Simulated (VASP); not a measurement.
# TaBe2 (Fd-3m) in VASP: a series of runs

The runs below take TaBe2 through single point, with r2SCAN.

Everything below comes from runs of VASP 6.6.1. Logs are shortened: lines on timing, memory, paths and dates and some standing lists are left out, and cuts for length are marked.

### 1 The structure

It takes space group Fd-3m (No. 227, cubic). The conventional cell has a = 6.512 Å, b = 6.512 Å, c = 6.512 Å, α = 90.00°, β = 90.00°, γ = 90.00°. Around Ta (site symmetry -43m) lie 12 Be at 2.70 Å and 4 Ta at 2.82 Å. Be (site symmetry -3m) is surrounded by 6 Be at 2.30 Å.

The cell comes from a database or a generator and needn't be the stable form of this composition.

### 2 Single point, r2SCAN

Contents of POSCAR:

```
TaBe2
1.0
    0.0000000000      3.2558700000      3.2558700000
    3.2558700000      0.0000000000      3.2558700000
    3.2558700000      3.2558700000      0.0000000000
Ta Be
2 4
Direct
    0.7500000000      0.7500000000      0.7500000000
    0.5000000000      0.5000000000      0.5000000000
    0.1250000000      0.6250000000      0.1250000000
    0.1250000000      0.1250000000      0.6250000000
    0.6250000000      0.1250000000      0.1250000000
    0.1250000000      0.1250000000      0.1250000000
```

Contents of INCAR.step1:

```
PREC = Accurate
ENCUT = 520
ISMEAR = 1
SIGMA = 0.1
LREAL = F
LASPH = T
NELM = 80
NBANDS = 24
GGA = PE
ALGO = Normal
EDIFF = 1E-4
LWAVE = T
LCHARG = F
```

Contents of INCAR.step2:

```
PREC = Accurate
ENCUT = 520
EDIFF = 1E-6
ISMEAR = 1
SIGMA = 0.1
LREAL = F
LASPH = T
NELM = 80
ALGO = Normal
ISIF = 2
LWAVE = F
LCHARG = T
METAGGA = R2SCAN
LMIXTAU = T
LELF = T
LVHAR = T
NBANDS = 24
ISTART = 1
```

Contents of KPOINTS:

```
Automatic mesh
0
Gamma
  6 6 6
```

Potentials or basis: VASP PAW PBE potentials, release 64 (Ta_pv, Be).

The run is started by

```bash
cat potpaw_PBE.64/Ta_pv/POTCAR potpaw_PBE.64/Be/POTCAR > POTCAR
cp INCAR.step1 INCAR
mpirun -np 1 vasp_std > vasp.out
cp INCAR.step2 INCAR
mpirun -np 1 vasp_std > vasp.out
```

OUTCAR:

```text
PREC = Accurate
   ENCUT = 520
   EDIFF = 1E-6
   ISMEAR = 1
   LREAL = F
   LASPH = T
   NELM = 80
   ISIF = 2
   METAGGA = R2SCAN
   ISTART = 1

 ion  position               nearest neighbor table
   1  0.750  0.750  0.750-   3 2.70   4 2.70   5 2.70   6 2.70   6 2.70   6 2.70   4 2.70   5 2.70
                             5 2.70   3 2.70   4 2.70   3 2.70   2 2.82   2 2.82   2 2.82   2 2.82
   2  0.500  0.500  0.500-   6 2.70   6 2.70   6 2.70   3 2.70   4 2.70   5 2.70   3 2.70   5 2.70
                             3 2.70   4 2.70   5 2.70   4 2.70   1 2.82   1 2.82   1 2.82   1 2.82
   3  0.125  0.625  0.125-   6 2.30   4 2.30   4 2.30   5 2.30   6 2.30   5 2.30   1 2.70   2 2.70
                             2 2.70   1 2.70   2 2.70   1 2.70
   4  0.125  0.125  0.625-   6 2.30   3 2.30   5 2.30   6 2.30   3 2.30   5 2.30   1 2.70   2 2.70
                             2 2.70   1 2.70   2 2.70   1 2.70
   5  0.625  0.125  0.125-   6 2.30   4 2.30   3 2.30   3 2.30   4 2.30   6 2.30   1 2.70   2 2.70
                             1 2.70   2 2.70   1 2.70   2 2.70
   6  0.125  0.125  0.125-   3 2.30   4 2.30   5 2.30   4 2.30   3 2.30   5 2.30   2 2.70   1 2.70
                             2 2.70   1 2.70   2 2.70   1 2.70

  LATTYP: Found a face centered cubic cell.
 ALAT       =     6.5117400000

  Lattice vectors:

 A1 = (   0.0000000000,   3.2558700000,   3.2558700000)
 A2 = (   3.2558700000,   0.0000000000,   3.2558700000)
 A3 = (   3.2558700000,   3.2558700000,   0.0000000000)

Analysis of symmetry for initial positions (statically):
=====================================================================
 Subroutine PRICEL returns:
 Original cell was already a primitive cell.

 Routine SETGRP: Setting up the symmetry group for a
 face centered cubic supercell.

 Subroutine GETGRP returns: Found 48 space group operations
 (whereof 24 operations were pure point group operations)
 out of a pool of 48 trial point group operations.

The static configuration has the point symmetry T_d .
 The point group associated with its full space group is O_h .

Analysis of symmetry for dynamics (positions and initial velocities):
=====================================================================
 Subroutine PRICEL returns:
 Original cell was already a primitive cell.

 Routine SETGRP: Setting up the symmetry group for a
 face centered cubic supercell.

 Subroutine GETGRP returns: Found 48 space group operations
 (whereof 24 operations were pure point group operations)
 out of a pool of 48 trial point group operations.

The dynamic configuration has the point symmetry T_d .
 The point group associated with its full space group is O_h .

 Subroutine INISYM returns: Found 48 space group operations
 (whereof 24 operations are pure point group operations),
 and found     1 'primitive' translations

----------------------------------------------------------------------------------------

                                     Primitive cell

  volume of cell :      69.0289

  direct lattice vectors                    reciprocal lattice vectors
     0.000000000  3.255870000  3.255870000    -0.153568785  0.153568785  0.153568785
     3.255870000  0.000000000  3.255870000     0.153568785 -0.153568785  0.153568785
     3.255870000  3.255870000  0.000000000     0.153568785  0.153568785 -0.153568785

  length of vectors
     4.604495511  4.604495511  4.604495511     0.265988938  0.265988938  0.265988938

  position of ions in fractional coordinates (direct lattice)
     0.750000000  0.750000000  0.750000000
     0.500000000  0.500000000  0.500000000
     0.125000000  0.625000000  0.125000000
     0.125000000  0.125000000  0.625000000
     0.625000000  0.125000000  0.125000000
     0.125000000  0.125000000  0.125000000

  ion indices of the primitive-cell ions
   primitive index   ion index
                 1           1
                 2           2
                 3           3
                 4           4
                 5           5
                 6           6

----------------------------------------------------------------------------------------

 KPOINTS: Automatic mesh

Automatic generation of k-mesh.
 Grid dimensions read from file:
 generate k-points for:    6    6    6

 Generating k-lattice:

  Cartesian coordinates                     Fractional coordinates (reciprocal lattice)
    -0.025594797  0.025594797  0.025594797     0.166666667  0.000000000  0.000000000
     0.025594797 -0.025594797  0.025594797     0.000000000  0.166666667  0.000000000
     0.025594797  0.025594797 -0.025594797     0.000000000  0.000000000  0.166666667

  Length of vectors
     0.044331490  0.044331490  0.044331490

  Shift w.r.t. Gamma in fractional coordinates (k-lattice)
     0.000000000  0.000000000  0.000000000

 Subroutine IBZKPT returns following result:
 ===========================================

 Found     16 irreducible k-points:

 Following reciprocal coordinates:
            Coordinates               Weight
  0.000000  0.000000  0.000000      1.000000
  0.166667  0.000000  0.000000      8.000000
  0.333333  0.000000  0.000000      8.000000
  0.500000  0.000000  0.000000      4.000000
  0.166667  0.166667  0.000000      6.000000
  0.333333  0.166667  0.000000     24.000000
[... 8 lines left out ...]
 -0.333333  0.333333  0.166667     24.000000
 -0.333333  0.500000  0.166667     12.000000
   k-points           NKPTS =     16   k-points in BZ     NKDIM =     16   number of bands    NBANDS=     24
   number of dos      NEDOS =    301   number of ions     NIONS =      6
   total plane-waves  NPLWV =  46656
   dimension x,y,z NGX =    36 NGY =   36 NGZ =   36
   dimension x,y,z NGXF=    72 NGYF=   72 NGZF=   72
   ions per type =               2   4
   NGX,Y,Z   is equivalent  to a cutoff of  13.00, 13.00, 13.00 a.u.
   NGXF,Y,Z  is equivalent  to a cutoff of  26.00, 26.00, 26.00 a.u.
 SYSTEM =  unknown system
   PREC   = accura    normal or accurate (medium, high low for compatibility)
   ISTART =      1    job   : 0-new  1-cont  2-samecut
   ICHARG =      0    charge: 1-file 2-atom 10-const
   ISPIN  =      1    spin polarized calculation?
   LNONCOLLINEAR =      F non collinear calculations
   LSORBIT =      F    spin-orbit coupling
   LASPH  =      T    aspherical Exc in radial PAW
   ENCUT  =  520.0 eV  38.22 Ry    6.18 a.u.   8.56  8.56  8.56*2*pi/ulx,y,z
   NELM   =     80;   NELMIN=  2; NELMDL=  0     # of ELM steps
   EDIFF  = 0.1E-05   stopping-criterion for ELM
   LREAL  =      F    real-space projection
   EDIFFG = 0.1E-04   stopping-criterion for IOM
   NSW    =      0    number of steps for IOM
   IBRION =     -1    ionic relax: 0-MD 1-quasi-New 2-CG
   NFREE  =      0    steps in history (QN), initial steepest desc. (CG)
   ISIF   =      2    stress and relaxation
   ISYM   =      2    0-nonsym 1-usesym 2-fastsym
   POTIM  = 0.5000    time-step for ionic-motion
   TEBEG  =    0.0;   TEEND  =   0.0 temperature during run
   PSTRESS=    0.0 pullay stress
   NELECT =      30.0000    total number of electrons
   NUPDOWN=      -1.0000    fix difference up-down
   EMIN   =  10.00;   EMAX   =-10.00  energy-range for DOS
   EFERMI =   0.00;   METHOD = LEGACY
   ISMEAR =     1;   SIGMA  =   0.10  broadening in eV -4-tet -1-fermi 0-gaus
   EFERMI_NEDOS =   21; number of points for ismear=-14 and -15
   IALGO  =     38    algorithm
   IMIX   =      4    mixing-type and parameters
     AMIX     =   0.40;   BMIX     =  1.00
     AMIX_MAG =   1.60;   BMIX_MAG =  1.00
  volume/ion in A,a.u.               =      11.50        77.64
  Fermi-wavevector in a.u.,A,eV,Ry     =   1.240047  2.343349 20.921909  1.537717
  Thomas-Fermi vector in A             =   2.374504
   LORBIT       =      0    0 simple, 1 ext, 2 COOP (PROOUT), +10 PAW based schemes
   METAGGA = R2SCAN    functional components
   LHFCALC =     F    Hartree Fock is set to
   AEXX    =    0.0000 exact exchange contribution
   IVDW    =     0    specifies the selected vdW correction
   LEPSILON=     F    determine dielectric tensor
   LRPA    =     F    only Hartree local field effects (RPA)
 non-spin polarized calculation
 Methfessel and Paxton  Order N= 1 SIGMA  =   0.10
  energy-cutoff  :      520.00
  volume of cell :       69.03
 maximum number of plane-waves:      1874
 NGX is ok and might be reduce to    36
   NGX = 17   NGY = 17   NGZ = 17

 number of electron      30.0000000 magnetization

 Free energy of the ion-electron system (eV)
  ---------------------------------------------------
  ext. energy  EPLUGINS =         0.00000000
  ---------------------------------------------------
  free energy    TOTEN  =      -115.83395069 eV

  energy without entropy =     -115.83986470  energy(sigma->0) =     -115.83592203

 E-fermi :   5.2163     XC(G=0): -12.4975

 val. band max:        5.1444860579   @ k =  -0.3333   0.3333   0.1667
 cond. band min:       5.2903419151   @ k =   0.5000   0.5000   0.0000
 fundamental gap:      0.1458558573
 Fermi energy:         5.2162585588

 k-point     1 :       0.0000    0.0000    0.0000
  band No.  band energies     occupation
      1     -29.5729      2.00000
      2     -29.5729      2.00000
      3     -29.5729      2.00000
      4     -29.0862      2.00000
      5     -29.0862      2.00000
      6     -29.0862      2.00000
[... 16 lines left out ...]
     23      13.9449      0.00000
     24      13.9449      0.00000

 k-point     2 :       0.1667    0.0000    0.0000
  band No.  band energies     occupation
      1     -29.5886      2.00000
      2     -29.5886      2.00000
      3     -29.5733      2.00000
      4     -29.0893      2.00000
      5     -29.0702      2.00000
      6     -29.0702      2.00000
[... 16 lines left out ...]
     23      12.5415      0.00000
     24      12.5415      0.00000
[... 349 lines left out ...]
     23      13.4427      0.00000
     24      13.9438      0.00000

 k-point    16 :      -0.3333    0.5000    0.1667
  band No.  band energies     occupation
      1     -29.6894      2.00000
      2     -29.6894      2.00000
      3     -29.3375      2.00000
      4     -29.3375      2.00000
      5     -28.9701      2.00000
      6     -28.9701      2.00000
[... 16 lines left out ...]
     23      13.7132      0.00000
     24      13.7132      0.00000

------------------------ aborting loop because EDIFF is reached ----------------------------------------

  FORCE on cell =-STRESS in cart. coord.  units (eV):
  Direction    XX          YY          ZZ          XY          YZ          ZX
  --------------------------------------------------------------------------------------
  -------------------------------------------------------------------------------------
  Total        0.0557105      0.0557105      0.0557105     -0.0000000      0.0000000      0.0000000
  in kB        1.2930529      1.2930529      1.2930529     -0.0000000      0.0000000      0.0000000
  external PRESSURE =       1.2930529 kB  Pullay stress =       0.0000000 kB

 VOLUME and BASIS-vectors are now :
 -----------------------------------------------------------------------------
  energy-cutoff  :      520.00
  volume of cell :       69.03
      direct lattice vectors                 reciprocal lattice vectors
     0.000000000  3.255870000  3.255870000    -0.153568785  0.153568785  0.153568785
     3.255870000  0.000000000  3.255870000     0.153568785 -0.153568785  0.153568785
     3.255870000  3.255870000  0.000000000     0.153568785  0.153568785 -0.153568785

 POSITION                                       TOTAL-FORCE (eV/Angst)
 -----------------------------------------------------------------------------------
      4.88380      4.88380      4.88380        -0.000000     -0.000000     -0.000000
      3.25587      3.25587      3.25587         0.000000      0.000000      0.000000
      2.44190      0.81397      2.44190         0.000000     -0.000000     -0.000000
      2.44190      2.44190      0.81397        -0.000000     -0.000000     -0.000000
      0.81397      2.44190      2.44190         0.000000     -0.000000     -0.000000
      0.81397      0.81397      0.81397        -0.000000     -0.000000     -0.000000
 -----------------------------------------------------------------------------------
    total drift:                                0.000000      0.000000      0.000000

  FREE ENERGIE OF THE ION-ELECTRON SYSTEM (eV)
  ---------------------------------------------------
  free  energy   TOTEN  =      -115.8339506920 eV

  energy  without entropy=     -115.8398647010  energy(sigma->0) =     -115.83592203
```

It took 86 s on 1 thread of Intel Xeon Platinum 8259CL at 2.50GHz (Skylake/Cascade Lake), shared host; peak memory 0.22 GiB.

Results:

```
Free energy            : -115.8340 eV
Pressure               : 0.1 GPa
Band gap on the k mesh : none (metal or under the smearing width)
```

Caveat: the PAW data sets were made with another functional, which shifts forces and pressure a little.

### 3 Single point, r2SCAN

POSCAR is that of step 2.

Contents of INCAR.step1:

```
SYSTEM = TaBe2
PREC = Accurate
ENCUT = 520
ISMEAR = 1
SIGMA = 0.1
LREAL = .False.
LASPH = .True.
NELM = 60
NBANDS = 24
GGA = PE
ALGO = Normal
EDIFF = 1E-4
LWAVE = .True.
LCHARG = .False.
```

Contents of INCAR.step2:

```
SYSTEM = TaBe2
PREC = Accurate
ENCUT = 520
EDIFF = 1E-7
ISMEAR = 1
SIGMA = 0.1
LREAL = .False.
LASPH = .True.
NELM = 60
ALGO = Normal
ISIF = 2
LWAVE = .False.
LCHARG = .True.
METAGGA = R2SCAN
LMIXTAU = .True.
LELF = .True.
LVHAR = .True.
NBANDS = 24
ISTART = 1
```

Contents of KPOINTS:

```
Automatic mesh
0
Gamma
  7 7 7
  0 0 0
```

Potentials or basis: VASP PAW PBE potentials, release 64 (Ta_pv, Be).

The run is started by

```bash
cat potpaw_PBE.64/Ta_pv/POTCAR potpaw_PBE.64/Be/POTCAR > POTCAR
cp INCAR.step1 INCAR
mpirun -np 1 vasp_std > vasp.out
cp INCAR.step2 INCAR
mpirun -np 1 vasp_std > vasp.out
```

Run time: 2.2 min. Hardware: 1 thread of Intel Xeon Platinum 8259CL at 2.50GHz (Skylake/Cascade Lake), shared host; peak memory 0.23 GiB.

The run converged. Its results:

```
Free energy            : -115.8306 eV
Pressure               : -0.1 GPa
Band gap on the k mesh : none (metal or under the smearing width)
```

Levels at points of the mesh, in eV from the Fermi level:
| k point | band 13 | band 14 | band 15 | band 16 | band 17 | band 18 |
| --- | --- | --- | --- | --- | --- | --- |
| (0.00, 0.00, 0.00) | -2.29 | -1.41 | -1.41 | -1.41 | 4.26 | 5.01 |

Caveat: the PAW data sets were made with another functional, which shifts forces and pressure a little. The run has no spin-orbit coupling, so splittings on Ta are missing.
